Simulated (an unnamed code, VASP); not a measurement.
# TiS2 in two plane-wave programs

Aim: how closely do two programs agree when they are given the same cell, functional and k mesh? The cell is taken from a series of runs on this material, whose earlier steps may have relaxed, scaled, displaced or heated it; both programs get it as it stands.

Main program and level: unnamed code; plane waves, with VASP 6.6.1 beside it; PBE with D3(BJ).

**1. The starting structure**

The structure is trigonal, space group P-3m1 (No. 164). Conventional cell: a = 3.226 Å, b = 3.226 Å, c = 5.621 Å, α = 90.00°, β = 90.00°, γ = 120.00°. Nearest to S lie 3 Ti at 2.38 Å. Nearest to Ti lie 6 S at 2.38 Å. Farther neighbours and most contacts between anions are not listed.

**2. VASP: zone-centre phonons, PBE with D3(BJ)**

Second derivatives magnify differences that forces hide, and they need a tight electronic threshold.

Lines of VASP's logs that name or quote its potential files are left out.

The input, INCAR:

```
SYSTEM = TiS2
PREC = Accurate
ENCUT = 500
EDIFF = 1E-08
NELM = 120
ISMEAR = 1
SIGMA = 0.2
LREAL = .FALSE.
ALGO = Normal
GGA = PE
IVDW = 12
NBANDS = 18
LASPH = .TRUE.
LORBIT = 11
LWAVE = .FALSE.
LCHARG = .FALSE.
ISIF = 2
IBRION = 6
NFREE = 2
POTIM = 0.015
NSW = 1
GGA_COMPAT = .FALSE.
KPAR = 2
```

The input, POSCAR:

```
TiS2
1.0
    3.2261358030      0.0000000000      0.0000000000
   -1.6130679015      2.7939155615      0.0000000000
    0.0000000000      0.0000000000      5.6205591575
S Ti
2 1
Direct
    0.3333333333      0.6666666667      0.2640673756
    0.6666666667      0.3333333333      0.7359326244
    0.0000000000      0.0000000000      0.0000000000
```

The input, KPOINTS:

```
Automatic mesh
0
Gamma
15 15 8
0 0 0
```

Potentials, in the order of the species: S and Ti_sv (PBE family, release 64).

Launch:

```
$ mpirun -np 2 vasp_std
```

Numbers of over 12 decimals in the logs are rounded to 6 here.

Log:

```text
[banner, memory and clock lines left out]
running    2 mpi-ranks, on    1 nodes
 distrk:  each k-point on    1 cores,    2 groups
 distr:  one band on    1 cores,    1 groups

 POSCAR found type information on POSCAR S Ti
 POSCAR found :  2 types and       3 ions
 LDA part: xc-table for (Slater+PW92), standard interpolation
 POSCAR, INCAR and KPOINTS ok, starting setup
 FFT: planning ... GRIDC
 FFT: planning ... GRID_SOFT
 FFT: planning ... GRID
 WAVECAR not read
 entering main loop
       N       E                     dE             d eps       ncg     rms          rms(c)
DAV:   1     0.210004661314E+03    0.21000E+03   -0.11621E+04  6912   0.133E+03
DAV:   2    -0.150666326494E+01   -0.21151E+03   -0.20591E+03  7272   0.353E+02
DAV:   3    -0.220443372195E+02   -0.20538E+02   -0.19863E+02  9766   0.103E+02
DAV:   4    -0.228309149585E+02   -0.78658E+00   -0.78498E+00  8968   0.191E+01
DAV:   5    -0.228581484240E+02   -0.27233E-01   -0.27225E-01 10086   0.331E+00    0.158E+01
DAV:   6    -0.208062376690E+02    0.20519E+01   -0.29094E+01  8154   0.456E+01    0.108E+01
DAV:   7    -0.199097573278E+02    0.89648E+00   -0.15135E+01  8590   0.294E+01    0.635E+00
DAV:   8    -0.197323399608E+02    0.17742E+00   -0.24462E+00  8184   0.131E+01    0.240E+00
DAV:   9    -0.196968861738E+02    0.35454E-01   -0.29065E-01  8466   0.451E+00    0.724E-01
DAV:  10    -0.196972072233E+02   -0.32105E-03   -0.16509E-02  8086   0.108E+00    0.306E-01
DAV:  11    -0.196979567110E+02   -0.74949E-03   -0.53157E-03  9740   0.559E-01    0.285E-01
DAV:  12    -0.196971699108E+02    0.78680E-03   -0.24236E-03  9224   0.372E-01    0.890E-02
DAV:  13    -0.196971522348E+02    0.17676E-04   -0.25665E-04  8390   0.125E-01    0.332E-02
DAV:  14    -0.196971452943E+02    0.69404E-05   -0.31278E-05  8428   0.360E-02    0.121E-02
DAV:  15    -0.196971454479E+02   -0.15356E-06   -0.16642E-06  9816   0.886E-03    0.385E-03
DAV:  16    -0.196971457567E+02   -0.30882E-06   -0.59683E-07  8302   0.474E-03    0.287E-03
DAV:  17    -0.196971458285E+02   -0.71824E-07   -0.47292E-08  7898   0.129E-03    0.151E-03
DAV:  18    -0.196971457977E+02    0.30837E-07   -0.83460E-09  4400   0.737E-04    0.900E-04
DAV:  19    -0.196971457998E+02   -0.20855E-08   -0.25446E-08  5758   0.130E-03
   1 F= -.21008734E+02 E0= -.21008798E+02  d E =0.193684E-03
[... from here on, the cycles between the ionic steps are left out ...]
   2 F= -.21008232E+02 E0= -.21008301E+02  d E =0.207413E-03
   3 F= -.21008232E+02 E0= -.21008301E+02  d E =0.207396E-03
   4 F= -.21007416E+02 E0= -.21007484E+02  d E =0.204439E-03
   5 F= -.21007407E+02 E0= -.21007469E+02  d E =0.186566E-03
   6 F= -.21008322E+02 E0= -.21008404E+02  d E =0.245447E-03
   7 F= -.21008322E+02 E0= -.21008404E+02  d E =0.245468E-03
   8 F= -.21006830E+02 E0= -.21006898E+02  d E =0.202136E-03
 Finite differences progress:
  Degree of freedom:   4/  4
  Displacement:        1/  2
  Total:               7/  8
 bond charge predicted
       N       E                     dE             d eps       ncg     rms          rms(c)
DAV:   1    -0.196666893614E+02    0.28551E-01   -0.25382E+00  8892   0.370E+01    0.454E-01
DAV:   2    -0.196950199075E+02   -0.28331E-01   -0.30949E-01  6918   0.467E+00    0.212E-01
DAV:   3    -0.196952707560E+02   -0.25085E-03   -0.57529E-03  9032   0.683E-01    0.126E-01
DAV:   4    -0.196952585947E+02    0.12161E-04   -0.13793E-03  8898   0.300E-01    0.875E-02
DAV:   5    -0.196952357067E+02    0.22888E-04   -0.33791E-04  9050   0.152E-01    0.391E-02
DAV:   6    -0.196952402602E+02   -0.45534E-05   -0.19085E-05  8058   0.365E-02    0.255E-02
DAV:   7    -0.196952402173E+02    0.42866E-07   -0.37808E-06  8216   0.152E-02    0.923E-03
DAV:   8    -0.196952402570E+02   -0.39738E-07   -0.12870E-06  8194   0.840E-03    0.210E-03
DAV:   9    -0.196952402097E+02    0.47373E-07   -0.22085E-07  7928   0.382E-03    0.194E-03
DAV:  10    -0.196952402066E+02    0.31105E-08   -0.18290E-08  6240   0.903E-04
   9 F= -.21006830E+02 E0= -.21006898E+02  d E =0.202148E-03
 Finite differences progress:
  Degree of freedom:   4/  4
  Displacement:        2/  2
  Total:               8/  8
```

OUTCAR, selected parts (step 2):

```text
ion  position               nearest neighbor table
   1  0.333  0.667  0.264-   3 2.38   3 2.38   3 2.38
   2  0.667  0.333  0.736-   3 2.38   3 2.38   3 2.38
   3  0.000  0.000  0.000-   1 2.38   2 2.38   2 2.38   1 2.38   2 2.38   1 2.38

  LATTYP: Found a hexagonal cell.
 ALAT       =     3.2261358030
 C/A-ratio  =     1.7421954625

 Subroutine GETGRP returns: Found 12 space group operations
 (whereof 12 operations were pure point group operations)

The static configuration has the point symmetry D_3d.

 Found    192 irreducible k-points:

   k-points           NKPTS =    192   k-points in BZ     NKDIM =    192   number of bands    NBANDS=     18

   dimension x,y,z NGX =    24 NGY =   24 NGZ =   42
   dimension x,y,z NGXF=    48 NGYF=   48 NGZF=   84

   ENCUT  =  500.0 eV  36.75 Ry    6.06 a.u.   5.88  5.88 10.25*2*pi/ulx,y,z

   NELECT =      24.0000    total number of electrons

 k-points in reciprocal lattice and weights: Automatic mesh
   0.00000000  0.00000000  0.00000000       0.001
   0.06666667  0.00000000  0.00000000       0.003
   0.13333333  0.00000000  0.00000000       0.003
   0.20000000  0.00000000  0.00000000       0.003
   0.26666667  0.00000000  0.00000000       0.003
   0.33333333  0.00000000  0.00000000       0.003
   0.40000000  0.00000000  0.00000000       0.003
   0.46666667  0.00000000  0.00000000       0.003
   0.06666667  0.06666667  0.00000000       0.003
[...]
0.33333333  0.26666667  0.50000000       0.007
   0.33333333  0.33333333  0.50000000       0.001

 Edisp (eV)   -1.31159

 average (electrostatic) potential at core
       1 -84.4357       2 -84.4792       3 -74.4624

 E-fermi :   6.8274

 k-point     1 :       0.0000    0.0000    0.0000
  band No.  band energies     occupation
    ...
      6      -5.6028      2.00000
      7       0.7901      2.00000
      8       4.4266      2.00000
      9       4.4266      2.00000
     10       6.8104      1.14342
     11       7.4057     -0.00034
     12       7.4057     -0.00034
     13       7.5080     -0.00002
     14       7.6245     -0.00000
     15       7.6245     -0.00000
    ...

 k-point     2 :       0.0667    0.0000    0.0000
  band No.  band energies     occupation
    ...
      7       0.8674      2.00000
      8       4.2727      2.00000
      9       4.4447      2.00000
     10       6.7164      1.79787
     11       6.8446      0.85551
     12       6.9932      0.00588
     13       7.5182     -0.00001
     14       7.9552     -0.00000
     15       8.0009     -0.00000
     16      10.4333     -0.00000
    ...

 k-point     3 :       0.1333    0.0000    0.0000
  band No.  band energies     occupation
    ...
      8       3.9043      2.00000
      9       4.4888      2.00000
     10       5.7260      2.00000
     11       6.5136      2.04899
     12       6.7181      1.78906
     13       7.4498     -0.00010
     14       8.2160     -0.00000
     15       8.3644     -0.00000
     16      10.3595     -0.00000
     17      10.5356     -0.00000
    ...

 Edisp (eV)   -1.31159

  Total       2.37048     2.37048    -0.00171     0.00000     0.00000     0.00000
  in kB      74.96730    74.96730    -0.05423     0.00000     0.00000     0.00000
  external pressure =       49.96 kB  Pullay stress =        0.00 kB

  energy-cutoff  :      500.00
  volume of cell :       50.66
      direct lattice vectors                 reciprocal lattice vectors
     3.226135803  0.000000000  0.000000000     0.309968353  0.178960312  0.000000000
    -1.613067902  2.793915561  0.000000000     0.000000000  0.357920624  0.000000000
     0.000000000  0.000000000  5.620559157     0.000000000  0.000000000  0.177918241

 POSITION                                       TOTAL-FORCE (eV/Angst)
 -----------------------------------------------------------------------------------
     -0.00000      1.86261      1.48421         0.000000     -0.000000     -0.125597
      1.61307      0.93131      4.13635         0.000000     -0.000000     -0.128448
      0.00000      0.00000     -0.01500        -0.000000      0.000000      0.254045
 -----------------------------------------------------------------------------------
    total drift:                                0.000001      0.000000     -0.000007

  FREE ENERGIE OF THE ION-ELECTRON SYSTEM (eV)
  ---------------------------------------------------
  free  energy   TOTEN  =       -21.0068303502 eV

  energy  without entropy=      -21.0070324985  energy(sigma->0) =      -21.00689773

 Eigenvectors and eigenvalues of the dynamical matrix
 ----------------------------------------------------

   1 f  =   12.287743 THz    77.206169 2PiTHz  409.875001 cm-1    50.818001 meV
             X         Y         Z           dx          dy          dz
     -0.000000  1.862610  1.484206     0.000000   -0.000000    0.462325
      1.613068  0.931305  4.136353     0.000000   -0.000000    0.462325
      0.000000  0.000000  0.000000    -0.000000    0.000000   -0.756645

   2 f  =   10.705315 THz    67.263476 2PiTHz  357.090862 cm-1    44.273604 meV
             X         Y         Z           dx          dy          dz
     -0.000000  1.862610  1.484206     0.000000    0.000000    0.707107
      1.613068  0.931305  4.136353    -0.000000    0.000000   -0.707107
      0.000000  0.000000  0.000000    -0.000000   -0.000000    0.000000

   3 f  =    7.332590 THz    46.072022 2PiTHz  244.588876 cm-1    30.325142 meV
             X         Y         Z           dx          dy          dz
     -0.000000  1.862610  1.484206     0.000001   -0.707107    0.000000
      1.613068  0.931305  4.136353    -0.000001    0.707107   -0.000000
      0.000000  0.000000  0.000000     0.000000    0.000000    0.000000

   4 f  =    7.332590 THz    46.072022 2PiTHz  244.588876 cm-1    30.325142 meV
             X         Y         Z           dx          dy          dz
     -0.000000  1.862610  1.484206     0.707107    0.000001   -0.000000
      1.613068  0.931305  4.136353    -0.707107   -0.000001    0.000000
      0.000000  0.000000  0.000000    -0.000000    0.000000    0.000000

   5 f  =    5.737519 THz    36.049894 2PiTHz  191.383025 cm-1    23.728460 meV
             X         Y         Z           dx          dy          dz
     -0.000000  1.862610  1.484206    -0.000005    0.462442   -0.000000
      1.613068  0.931305  4.136353    -0.000005    0.462442   -0.000000
      0.000000  0.000000  0.000000     0.000009   -0.756502   -0.000000

   6 f  =    5.737519 THz    36.049894 2PiTHz  191.383025 cm-1    23.728460 meV
             X         Y         Z           dx          dy          dz
     -0.000000  1.862610  1.484206    -0.462442   -0.000005    0.000000
      1.613068  0.931305  4.136353    -0.462442   -0.000005   -0.000000
      0.000000  0.000000  0.000000     0.756502    0.000009    0.000000

   7 f/i=    0.000428 THz     0.002692 2PiTHz    0.014292 cm-1     0.001772 meV
             X         Y         Z           dx          dy          dz
     -0.000000  1.862610  1.484206     0.000000   -0.000000   -0.535029
      1.613068  0.931305  4.136353     0.000000   -0.000000   -0.535029
      0.000000  0.000000  0.000000     0.000000   -0.000000   -0.653826

   8 f/i=    0.001455 THz     0.009144 2PiTHz    0.048542 cm-1     0.006018 meV
             X         Y         Z           dx          dy          dz
     -0.000000  1.862610  1.484206    -0.083727   -0.528334    0.000000
      1.613068  0.931305  4.136353    -0.083727   -0.528334    0.000000
      0.000000  0.000000  0.000000    -0.102363   -0.645931    0.000000

   9 f/i=    0.001455 THz     0.009144 2PiTHz    0.048542 cm-1     0.006018 meV
             X         Y         Z           dx          dy          dz
     -0.000000  1.862610  1.484206    -0.528334    0.083727   -0.000000
      1.613068  0.931305  4.136353    -0.528334    0.083727   -0.000000
      0.000000  0.000000  0.000000    -0.645931    0.102363   -0.000000

 ELASTIC MODULI CONTR FROM IONIC RELAXATION (kBar)
 Direction    XX          YY          ZZ          XY          YZ          ZX
 --------------------------------------------------------------------------------
 XX        -444.4096   -296.1020   -738.4423     -0.0000    241.2606      0.0000
 YY        -296.1020   -444.4096   -738.4423     -0.0000   -241.2606      0.0000
 ZZ        -738.4423   -738.4423  -1472.7575     -0.0000      0.0000      0.0000
 XY          -0.0000     -0.0000     -0.0000    -74.1538     -0.0000    241.2605
 YZ         241.2606   -241.2606      0.0000     -0.0000   -784.9454      0.0000
 ZX           0.0000      0.0000      0.0000    241.2605      0.0000   -784.9444
 --------------------------------------------------------------------------------

 total charge
# of ion       s       p       d       tot
------------------------------------------
    1        1.363   2.377   0.000   3.740
    2        1.363   2.377   0.000   3.740
    3        2.199   6.220   1.902  10.321
--------------------------------------------------
tot          4.926  10.975   1.902  17.802

[... 3 further parts left out ...]
```

This run has no spin polarisation, so a moment on Ti, if there is one, isn't seen.

Levels, forces or a CONTCAR printed for this step are those of its last displaced cell, not of the structure at rest.

(Part 1 of 2 ends here.)

[Lines on the potential files, build, host, timing and source positions are cut from VASP's logs without a mark.]

[Logs are printed without paths, hosts, clocks, repeated set-up lines and the standing remarks that a program may print on its own settings, such as how far it seeks lower states.]

[Hosts, paths, dates, database ids (printed as entryN), source tags and the programs' standing remarks are cut or masked in the printed files.]

[VASP runs that did not converge can be left out without a line of their own.]
